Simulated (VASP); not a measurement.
# KCaF3 (P4/mmm) in VASP: single point with PBEsol

Aim: the single point of KCaF3 with PBEsol.

All numbers are computed with VASP 6.6.1; they aren't measurements. Logs are shortened: lines on timing, memory, paths and dates and some standing lists are left out, and cuts for length are marked.

## Step 1: The cell of the first run

Symmetry: P4/mmm, No. 123, tetragonal system. The conventional cell has a = 4.437 Å, b = 4.437 Å, c = 4.482 Å, α = 90.00°, β = 90.00°, γ = 90.00°. Within 4.1 Å of K (site symmetry 4/mmm) lie 12 F at 3.14 to 3.15 Å and 8 Ca at 3.86 Å. Within 2.9 Å of Ca (site symmetry 4/mmm) lie 6 F at 2.22 to 2.24 Å. F (site symmetry mmm) has 2 Ca at 2.22 Å within 2.9 Å. F (site symmetry 4/mmm) has 2 Ca at 2.24 Å within 3.0 Å.

## Step 2: Single point, PBEsol

INCAR reads:

```
SYSTEM = KCaF3
PREC     = Accurate       ! precision mode
ENCUT    = 600            ! plane-wave cutoff, eV
EDIFF    = 1E-6           ! SCF threshold, eV
ISMEAR   = 0              ! smearing method
SIGMA    = 0.02           ! smearing width, eV
LREAL    = .FALSE.        ! projectors in reciprocal space
LASPH    = .TRUE.         ! aspherical terms in the spheres
NELM     = 120            ! most SCF steps
ALGO     = Normal         ! electronic algorithm
ISIF     = 2              ! what is computed and relaxed
LWAVE    = .FALSE.        ! write WAVECAR
LCHARG   = .FALSE.        ! write CHGCAR
GGA      = PS             ! functional
NBANDS   = 28             ! bands
GGA_COMPAT= .FALSE.
```

KPOINTS reads:

```
regular mesh
0
G
  4 4 4
  0 0 0
```

POSCAR reads:

```
KCaF3
1.0
    4.4369087400      0.0000000000      0.0000000000
    0.0000000000      4.4369087400      0.0000000000
    0.0000000000      0.0000000000      4.4817260000
K Ca F
1 1 3
Direct
    0.5000000000      0.5000000000      0.5000000000
    0.0000000000      0.0000000000      0.0000000000
    0.0000000000      0.5000000000      0.0000000000
    0.0000000000      0.0000000000      0.5000000000
    0.5000000000      0.0000000000      0.0000000000
```

Potentials or basis: VASP PAW PBE potentials, release 64 (K_sv, Ca_sv, F).

Started as:

```console
$ cat potpaw_PBE.64/K_sv/POTCAR potpaw_PBE.64/Ca_sv/POTCAR potpaw_PBE.64/F/POTCAR > POTCAR
$ mpirun -np 1 vasp_std > vasp.out
```

OUTCAR:

```text
SYSTEM = KCaF3
   PREC = Accurate
   ENCUT = 600
   EDIFF = 1E-6
   ISMEAR = 0
   LREAL = .FALSE.
   LASPH = .TRUE.
   NELM = 120
   ISIF = 2
   GGA = PS

 ion  position               nearest neighbor table
   1  0.500  0.500  0.500-
   2  0.000  0.000  0.000-   3 2.22   5 2.22   3 2.22   5 2.22   4 2.24   4 2.24
   3  0.000  0.500  0.000-   2 2.22   2 2.22
   4  0.000  0.000  0.500-   2 2.24   2 2.24
   5  0.500  0.000  0.000-   2 2.22   2 2.22

  LATTYP: Found a simple tetragonal cell.
 ALAT       =     4.4369087400
 C/A-ratio  =     1.0101010101

  Lattice vectors:

 A1 = (   4.4369087400,   0.0000000000,   0.0000000000)
 A2 = (   0.0000000000,   4.4369087400,   0.0000000000)
 A3 = (   0.0000000000,   0.0000000000,   4.4817260000)

Analysis of symmetry for initial positions (statically):
=====================================================================
 Subroutine PRICEL returns:
 Original cell was already a primitive cell.

 Routine SETGRP: Setting up the symmetry group for a
 simple tetragonal supercell.

 Subroutine GETGRP returns: Found 16 space group operations
 (whereof 16 operations were pure point group operations)
 out of a pool of 16 trial point group operations.

The static configuration has the point symmetry D_4h.

Analysis of symmetry for dynamics (positions and initial velocities):
=====================================================================
 Subroutine PRICEL returns:
 Original cell was already a primitive cell.

 Routine SETGRP: Setting up the symmetry group for a
 simple tetragonal supercell.

 Subroutine GETGRP returns: Found 16 space group operations
 (whereof 16 operations were pure point group operations)
 out of a pool of 16 trial point group operations.

The dynamic configuration has the point symmetry D_4h.

 Subroutine INISYM returns: Found 16 space group operations
 (whereof 16 operations are pure point group operations),
 and found     1 'primitive' translations

----------------------------------------------------------------------------------------

                                     Primitive cell

  volume of cell :      88.2280

  direct lattice vectors                    reciprocal lattice vectors
     4.436908740  0.000000000  0.000000000     0.225382143  0.000000000  0.000000000
     0.000000000  4.436908740  0.000000000     0.000000000  0.225382143  0.000000000
     0.000000000  0.000000000  4.481726000     0.000000000  0.000000000  0.223128322

  length of vectors
     4.436908740  4.436908740  4.481726000     0.225382143  0.225382143  0.223128322

  position of ions in fractional coordinates (direct lattice)
     0.500000000  0.500000000  0.500000000
     0.000000000  0.000000000  0.000000000
     0.000000000  0.500000000  0.000000000
     0.000000000  0.000000000  0.500000000
     0.500000000  0.000000000  0.000000000

  ion indices of the primitive-cell ions
   primitive index   ion index
                 1           1
                 2           2
                 3           3
                 4           4
                 5           5

----------------------------------------------------------------------------------------

 KPOINTS: regular mesh

Automatic generation of k-mesh.
 Grid dimensions read from file:
 generate k-points for:    4    4    4

 Generating k-lattice:

  Cartesian coordinates                     Fractional coordinates (reciprocal lattice)
     0.056345536  0.000000000  0.000000000     0.250000000  0.000000000  0.000000000
     0.000000000  0.056345536  0.000000000     0.000000000  0.250000000  0.000000000
     0.000000000  0.000000000  0.055782080     0.000000000  0.000000000  0.250000000

  Length of vectors
     0.056345536  0.056345536  0.055782080

  Shift w.r.t. Gamma in fractional coordinates (k-lattice)
     0.000000000  0.000000000  0.000000000

 Subroutine IBZKPT returns following result:
 ===========================================

 Found     18 irreducible k-points:

 Following reciprocal coordinates:
            Coordinates               Weight
  0.000000  0.000000  0.000000      1.000000
  0.250000  0.000000  0.000000      4.000000
  0.500000  0.000000  0.000000      2.000000
  0.250000  0.250000  0.000000      4.000000
  0.500000  0.250000  0.000000      4.000000
  0.500000  0.500000  0.000000      1.000000
[... 10 lines left out ...]
  0.500000  0.250000  0.500000      4.000000
  0.500000  0.500000  0.500000      1.000000
   k-points           NKPTS =     18   k-points in BZ     NKDIM =     18   number of bands    NBANDS=     28
   number of dos      NEDOS =    301   number of ions     NIONS =      5
   total plane-waves  NPLWV =  46656
   dimension x,y,z NGX =    36 NGY =   36 NGZ =   36
   dimension x,y,z NGXF=    72 NGYF=   72 NGZF=   72
   ions per type =               1   1   3
   NGX,Y,Z   is equivalent  to a cutoff of  13.49, 13.49, 13.35 a.u.
   NGXF,Y,Z  is equivalent  to a cutoff of  26.98, 26.98, 26.71 a.u.
 SYSTEM =  KCaF3
   PREC   = accura    normal or accurate (medium, high low for compatibility)
   ISTART =      0    job   : 0-new  1-cont  2-samecut
   ICHARG =      2    charge: 1-file 2-atom 10-const
   ISPIN  =      1    spin polarized calculation?
   LNONCOLLINEAR =      F non collinear calculations
   LSORBIT =      F    spin-orbit coupling
   LASPH  =      T    aspherical Exc in radial PAW
   ENCUT  =  600.0 eV  44.10 Ry    6.64 a.u.   8.86  8.86  8.95*2*pi/ulx,y,z
   NELM   =    120;   NELMIN=  2; NELMDL= -5     # of ELM steps
   EDIFF  = 0.1E-05   stopping-criterion for ELM
   LREAL  =      F    real-space projection
   EDIFFG = 0.1E-04   stopping-criterion for IOM
   NSW    =      0    number of steps for IOM
   IBRION =     -1    ionic relax: 0-MD 1-quasi-New 2-CG
   NFREE  =      0    steps in history (QN), initial steepest desc. (CG)
   ISIF   =      2    stress and relaxation
   ISYM   =      2    0-nonsym 1-usesym 2-fastsym
   POTIM  = 0.5000    time-step for ionic-motion
   TEBEG  =    0.0;   TEEND  =   0.0 temperature during run
   PSTRESS=    0.0 pullay stress
   NELECT =      40.0000    total number of electrons
   NUPDOWN=      -1.0000    fix difference up-down
   EMIN   =  10.00;   EMAX   =-10.00  energy-range for DOS
   EFERMI =   0.00;   METHOD = LEGACY
   ISMEAR =     0;   SIGMA  =   0.02  broadening in eV -4-tet -1-fermi 0-gaus
   EFERMI_NEDOS =   21; number of points for ismear=-14 and -15
   IALGO  =     38    algorithm
   IMIX   =      4    mixing-type and parameters
     AMIX     =   0.40;   BMIX     =  1.00
     AMIX_MAG =   1.60;   BMIX_MAG =  1.00
  volume/ion in A,a.u.               =      17.65       119.08
  Fermi-wavevector in a.u.,A,eV,Ry     =   1.257649  2.376612 21.520071  1.581681
  Thomas-Fermi vector in A             =   2.391297
   LORBIT       =      0    0 simple, 1 ext, 2 COOP (PROOUT), +10 PAW based schemes
   GGA     = PS    functional components
   LHFCALC =     F    Hartree Fock is set to
   AEXX    =    0.0000 exact exchange contribution
   IVDW    =     0    specifies the selected vdW correction
   LEPSILON=     F    determine dielectric tensor
   LRPA    =     F    only Hartree local field effects (RPA)
 non-spin polarized calculation
 Gauss-broadening in eV      SIGMA  =   0.02
  energy-cutoff  :      600.00
  volume of cell :       88.23
 maximum number of plane-waves:      2984
 NGX is ok and might be reduce to    36
   NGX = 17   NGY = 17   NGZ = 17

 number of electron      39.9999989 magnetization

 Free energy of the ion-electron system (eV)
  ---------------------------------------------------
  ext. energy  EPLUGINS =         0.00000000
  ---------------------------------------------------
  free energy    TOTEN  =       -26.28507664 eV

  energy without entropy =      -26.28507664  energy(sigma->0) =      -26.28507664

 E-fermi :  -2.4598     XC(G=0):  -8.7243

 val. band max:       -2.6222227494   @ k =   0.5000   0.5000   0.5000
 cond. band min:       3.4864837027   @ k =   0.0000   0.0000   0.0000
 fundamental gap:      6.1087064521
 Fermi energy:        -2.4598446378

 k-point     1 :       0.0000    0.0000    0.0000
  band No.  band energies     occupation
      1     -37.8005      2.00000
      2     -29.1045      2.00000
      3     -21.7241      2.00000
      4     -21.6234      2.00000
      5     -21.5857      2.00000
      6     -19.0581      2.00000
[... 20 lines left out ...]
     27       8.6034      0.00000
     28       8.6431      0.00000

 k-point     2 :       0.2500    0.0000    0.0000
  band No.  band energies     occupation
      1     -37.7975      2.00000
      2     -29.1025      2.00000
      3     -21.9413      2.00000
      4     -21.6804      2.00000
      5     -21.5894      2.00000
      6     -19.0553      2.00000
[... 20 lines left out ...]
     27       8.5076      0.00000
     28       9.1748      0.00000

 k-point     3 :       0.5000    0.0000    0.0000
  band No.  band energies     occupation
      1     -37.7945      2.00000
      2     -29.1006      2.00000
      3     -22.1582      2.00000
      4     -21.6880      2.00000
      5     -21.5888      2.00000
      6     -19.0525      2.00000
[... 20 lines left out ...]
     27       8.2982      0.00000
     28       8.7051      0.00000

 k-point     4 :       0.2500    0.2500    0.0000
  band No.  band energies     occupation
      1     -37.7946      2.00000
      2     -29.1006      2.00000
      3     -21.9574      2.00000
      4     -21.9215      2.00000
      5     -21.6074      2.00000
      6     -19.0407      2.00000
[... 392 lines left out ...]
     27       8.3261      0.00000
     28       9.4478      0.00000

 k-point    17 :       0.5000    0.2500    0.5000
  band No.  band energies     occupation
      1     -37.7865      2.00000
      2     -29.0957      2.00000
      3     -22.1566      2.00000
      4     -22.0645      2.00000
      5     -21.9330      2.00000
      6     -18.6260      2.00000
[... 20 lines left out ...]
     27       8.8145      0.00000
     28       9.7081      0.00000

 k-point    18 :       0.5000    0.5000    0.5000
  band No.  band energies     occupation
      1     -37.7835      2.00000
      2     -29.0942      2.00000
      3     -22.1535      2.00000
      4     -22.1535      2.00000
      5     -22.0613      2.00000
      6     -18.3091      2.00000
[... 20 lines left out ...]
     27       8.4405      0.00000
     28      10.2439      0.00000

------------------------ aborting loop because EDIFF is reached ----------------------------------------

  FORCE on cell =-STRESS in cart. coord.  units (eV):
  Direction    XX          YY          ZZ          XY          YZ          ZX
  --------------------------------------------------------------------------------------
  -------------------------------------------------------------------------------------
  Total       -0.5609911     -0.5609911     -1.0527334      0.0000000     -0.0000000      0.0000000
  in kB      -10.1873267    -10.1873267    -19.1171290      0.0000000     -0.0000000      0.0000000
  external PRESSURE =     -13.1639275 kB  Pullay stress =       0.0000000 kB

 VOLUME and BASIS-vectors are now :
 -----------------------------------------------------------------------------
  energy-cutoff  :      600.00
  volume of cell :       88.23
      direct lattice vectors                 reciprocal lattice vectors
     4.436908740  0.000000000  0.000000000     0.225382143  0.000000000  0.000000000
     0.000000000  4.436908740  0.000000000     0.000000000  0.225382143  0.000000000
     0.000000000  0.000000000  4.481726000     0.000000000  0.000000000  0.223128322

 POSITION                                       TOTAL-FORCE (eV/Angst)
 -----------------------------------------------------------------------------------
      2.21845      2.21845      2.24086         0.000000      0.000000      0.000000
      0.00000      0.00000      0.00000         0.000000      0.000000      0.000000
      0.00000      2.21845      0.00000         0.000000      0.000000      0.000000
      0.00000      0.00000      2.24086         0.000000      0.000000      0.000000
      2.21845      0.00000      0.00000         0.000000      0.000000      0.000000
 -----------------------------------------------------------------------------------
    total drift:                                0.000000      0.000000     -0.000000

  FREE ENERGIE OF THE ION-ELECTRON SYSTEM (eV)
  ---------------------------------------------------
  free  energy   TOTEN  =       -26.2850766354 eV

  energy  without entropy=      -26.2850766354  energy(sigma->0) =      -26.28507664
```

Wall time 94 s (1 thread of Intel Xeon 8481C, shared host); peak memory 0.23 GiB.

What came out:

- Free energy: -26.2851 eV
- Pressure: -1.3 GPa
- Band gap on the k mesh: 6.11 eV (least direct gap 6.27 eV)

Stress tensor (GPa, compression positive):
```
-1.02  0.00  0.00
 0.00 -1.02  0.00
 0.00  0.00 -1.91
```

Caveat: the PAW data sets were made with another functional, which shifts forces and pressure a little.
